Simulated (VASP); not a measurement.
# TePb with PBE + D3(BJ): from relaxation to properties, part 4 of 4

What structure and properties does PBE + D3(BJ) give TePb, and how near are they to the measured ones? Left out of this account: 1 further run (dielectric: a response that the mesh can't converge at so small a gap). The start is a cell from a database of measured crystal structures.

VASP 6.6.1; PBE with D3(BJ); plane waves and PAW (Te, Pb_d).

So far, gap on the k-mesh (eV): step 2 (full relaxation (PBE + D3(BJ))) 1.21; step 5 (density of states (PBE + D3(BJ))) 0.741. The relaxed cell has a = 6.468 Å (conventional setting).

## 7. Electric field gradients (PBE + D3(BJ))

Field gradients probe how far the charge around each nucleus departs from cubic symmetry; LASPH keeps the non-spherical terms inside the spheres.

Input file INCAR:

```
SYSTEM = TePb
PREC = Accurate
ENCUT = 400
EDIFF = 1E-07
NELM = 100
ISMEAR = 0
SIGMA = 0.05
LREAL = .FALSE.
ALGO = Normal
GGA = PE
IVDW = 12
NBANDS = 16
LORBIT = 11
LWAVE = .FALSE.
LCHARG = .FALSE.
KPAR = 2
LEFG = .TRUE.
LASPH = .TRUE.
```

Input file POSCAR:

```
TePb
1.0
    0.0000000000      3.2338598428      3.2338598428
    3.2338598428      0.0000000000      3.2338598428
    3.2338598428      3.2338598428      0.0000000000
Te Pb
1 1
Direct
    0.5000000000      0.5000000000      0.5000000000
    0.0000000000      0.0000000000      0.0000000000
```

Input file KPOINTS:

```
Automatic mesh
0
Gamma
5 5 5
0 0 0
```

Potentials, in the order of the species: Te and Pb_d (PBE family, release 64).

Started as:

```console
mpirun -np 2 vasp_std
```

The log of the run:

```text
[... set-up lines as in an earlier step ...]
 entering main loop
       N       E                     dE             d eps       ncg     rms          rms(c)
[... 1 cycle as in an earlier step ...]
DAV:   2     0.869892631475E+00   -0.13672E+03   -0.13405E+03   344   0.278E+02
DAV:   3    -0.742048127369E+01   -0.82904E+01   -0.82776E+01   432   0.758E+01
DAV:   4    -0.762131856274E+01   -0.20084E+00   -0.20081E+00   408   0.140E+01
DAV:   5    -0.762750944473E+01   -0.61909E-02   -0.61908E-02   440   0.202E+00    0.340E+00
DAV:   6    -0.750675969532E+01    0.12075E+00   -0.28269E-01   456   0.383E+00    0.213E+00
DAV:   7    -0.750335029143E+01    0.34094E-02   -0.85166E-02   392   0.148E+00    0.907E-01
DAV:   8    -0.750505548146E+01   -0.17052E-02   -0.92026E-03   400   0.983E-01    0.145E-01
DAV:   9    -0.750507019619E+01   -0.14715E-04   -0.10090E-03   488   0.325E-01    0.472E-02
DAV:  10    -0.750509373794E+01   -0.23542E-04   -0.12089E-04   360   0.835E-02    0.228E-02
DAV:  11    -0.750510211137E+01   -0.83734E-05   -0.27279E-05   408   0.371E-02    0.138E-02
DAV:  12    -0.750510222465E+01   -0.11328E-06   -0.14159E-06   424   0.113E-02    0.865E-03
DAV:  13    -0.750510189180E+01    0.33285E-06   -0.33557E-07   376   0.466E-03    0.283E-03
DAV:  14    -0.750510198412E+01   -0.92314E-07   -0.17477E-07   280   0.403E-03
ion   1
     0.0000000    -0.0000000    -0.0000000     0.0000000     0.0000000    -0.0000000
     0.0000585    -0.0000000    -0.0000000     0.0000000     0.0000000    -0.0000000
     0.0000806    -0.0000000    -0.0000000     0.0000000     0.0000000    -0.0000000
     0.0001110    -0.0000000    -0.0000000     0.0000000     0.0000000    -0.0000000
     0.0001528    -0.0000000    -0.0000000     0.0000000     0.0000000    -0.0000000

     0.0000000    -0.0000000    -0.0000000     0.0000000     0.0000000    -0.0000000
     0.0000585    -0.0000000    -0.0000000     0.0000000     0.0000000    -0.0000000
     0.0000806    -0.0000000    -0.0000000     0.0000000     0.0000000    -0.0000000
     0.0001110    -0.0000000    -0.0000000     0.0000000     0.0000000    -0.0000000
     0.0001528    -0.0000000    -0.0000000     0.0000000     0.0000000    -0.0000000

ion   2
     0.0000000     0.0000000     0.0000000    -0.0000000    -0.0000000     0.0000000
     0.0000688     0.0000000     0.0000000    -0.0000000    -0.0000000     0.0000000
     0.0000947     0.0000000     0.0000000    -0.0000000    -0.0000000     0.0000000
     0.0001304     0.0000000     0.0000000    -0.0000000    -0.0000000     0.0000000
     0.0001796     0.0000000     0.0000000    -0.0000000    -0.0000000     0.0000000

     0.0000000     0.0000000    -0.0000000    -0.0000000     0.0000000    -0.0000000
     0.0000688     0.0000000    -0.0000000    -0.0000000     0.0000000    -0.0000000
     0.0000947     0.0000000    -0.0000000    -0.0000000     0.0000000    -0.0000000
     0.0001304     0.0000000    -0.0000000    -0.0000000     0.0000000    -0.0000000
     0.0001796     0.0000000    -0.0000000    -0.0000000     0.0000000    -0.0000000

   1 F= -.83075563E+01 E0= -.83075563E+01  d E =-.432094E-17
```

It took 6.6 s on 2 MPI ranks of Intel Xeon 6975P-C (Granite Rapids), shared host; peak memory 0.33 GiB; 12 s of CPU time.

OUTCAR, selected parts (step 7):

```text
   NELECT =      20.0000    total number of electrons

 E-fermi :   5.7215

 k-point     1 :       0.0000    0.0000    0.0000
  band No.  band energies     occupation
    ...
      6      -6.4074      2.00000
      7      -0.0125      2.00000
      8       4.2528      2.00000
      9       4.2528      2.00000
     10       4.2528      2.00000
     11       9.6645      0.00000
     12       9.6645      0.00000
     13       9.6645      0.00000
     14      11.3915      0.00000
     15      11.3915      0.00000
    ...

 Edisp (eV)   -0.80245

  Total      -0.00327    -0.00327    -0.00327     0.00000     0.00000     0.00000
  in kB      -0.07738    -0.07738    -0.07738     0.00000     0.00000     0.00000
  external pressure =       -0.08 kB  Pullay stress =        0.00 kB

 POSITION                                       TOTAL-FORCE (eV/Angst)
 -----------------------------------------------------------------------------------
      3.23386      3.23386      3.23386         0.000000      0.000000      0.000000
      0.00000      0.00000      0.00000        -0.000000      0.000000     -0.000000
 -----------------------------------------------------------------------------------
    total drift:                               -0.000000      0.000000      0.000000

  FREE ENERGIE OF THE ION-ELECTRON SYSTEM (eV)
  ---------------------------------------------------
  free  energy   TOTEN  =        -8.3075562647 eV

  energy  without entropy=       -8.3075562647  energy(sigma->0) =       -8.30755626

 Electric field gradients after diagonalization (V/A^2)
 (convention: |V_zz| > |V_xx| > |V_yy|)
----------------------------------------------------------------------
 ion       V_xx      V_yy      V_zz     asymmetry (V_yy - V_xx)/ V_zz
----------------------------------------------------------------------
   1      -0.000    -0.000     0.001       0.000
   2      -0.000    -0.000     0.000       0.000
----------------------------------------------------------------------

[... 9 parts as in an earlier step ...]

[... 8 further parts left out ...]
```

This step gave:

```yaml
scf_cycles: 14
irreducible_k_points: 10
free_energy_toten: -8.308 eV
fermi_energy: 5.721 eV
pressure: -0.007738 GPa
valence_top_at_k: -0.2, 0.2, 0
conduction_bottom_at_k: 0.4, 0, 0
least_direct_gap_at_k: 0.4, 0, 0
gap_on_the_k_mesh: 1.209 eV
least_direct_gap_on_the_k_mesh: 1.228 eV
```

Electric field gradients, by row:

```
atom  Vxx (V/Å²)  Vyy (V/Å²)  Vzz (V/Å²)  asymmetry
 Te1           0           0       0.001          -
 Pb2           0           0           0          -
```

All gradients vanish within the noise.

The run ends at a pressure of -0.01 GPa.

## 8. Results

* relaxed volume: 33.82 Å³/atom
* relaxed conventional cell a, b, c: 6.468, 6.468, 6.468 Å
* space group after relaxing, within 0.02 Å: Fm-3m (No. 225)
* band gap: 0.741 eV, direct
* gap among the points of the DOS mesh alone, an upper bound: 0.741 eV
* highest zone-centre mode: 47.8 cm⁻¹
* largest field gradient Vzz: zero within the noise on all sites

**Reading.** With PBE + D3(BJ), TePb relaxes to 33.82 Å³/atom in space group Fm-3m (held by the symmetry of the run) and has a direct gap of 0.741 eV. Against the listed cell the volume lies +0.3 %. Band structure (PBE + D3(BJ)): On this path the gap is direct, 0.74 eV, with the valence top at L and the conduction bottom at L. Zone-centre phonons (PBE + D3(BJ)): The highest mode in this list at Γ, 47.8 cm⁻¹, has its largest share on Te (62 % of the kinetic energy). Spin-orbit coupling is left out, and with elements this heavy it would split and shift bands near the edges, and it can change the kind of a small gap. Modes at Γ alone can't show that the crystal is stable at other wave vectors, and the LO-TO splitting is not included. No search among competing phases was made, and a listed structure need not be the one stable at ambient conditions. All values are for a static lattice at zero temperature.

Computed beside measured:

| quantity | measured | PBE with D3(BJ) |
| --- | --- | --- |
| lattice constant a (Å) | 6.4397 | 6.468 (+0.4 %) |
| infrared mode, TO at Gamma (cm⁻¹) | 18 | 48 (+165.5 %) |

Measured values from arxiv:1709.02863 (2017) and arxiv:0808.3152 (2008).

Verdict: The lattice constant a is off by +0.4 %: good agreement. The infrared mode is off by +165.5 %: a clear miss. The grades are ours: good and fair within 0.7 and 1.5 % for the lattice constant a and 3 and 7 % for the infrared mode. For lattice constants and infrared mode the calculation has a static lattice, without zero-point motion or thermal expansion (measured at up to 125 K). As a rule both would widen the computed cell, so the excess over experiment is if anything larger than shown.

[Lines on the potential files, build, host, timing and source positions are cut from VASP's logs without a mark.]

[Logs are printed without paths, hosts, clocks, repeated set-up lines and the standing remarks that a program may print on its own settings, such as how far it seeks lower states.]

[Hosts, paths, dates, database ids (printed as entryN), source tags and the programs' standing remarks are cut or masked in the printed files.]

[A measured line is paired with the nearest computed mode of its activity, which favours agreement.]

[In band tables of VASP the shares of atoms and orbitals are scaled to a sum of 1 inside the atoms' spheres.]
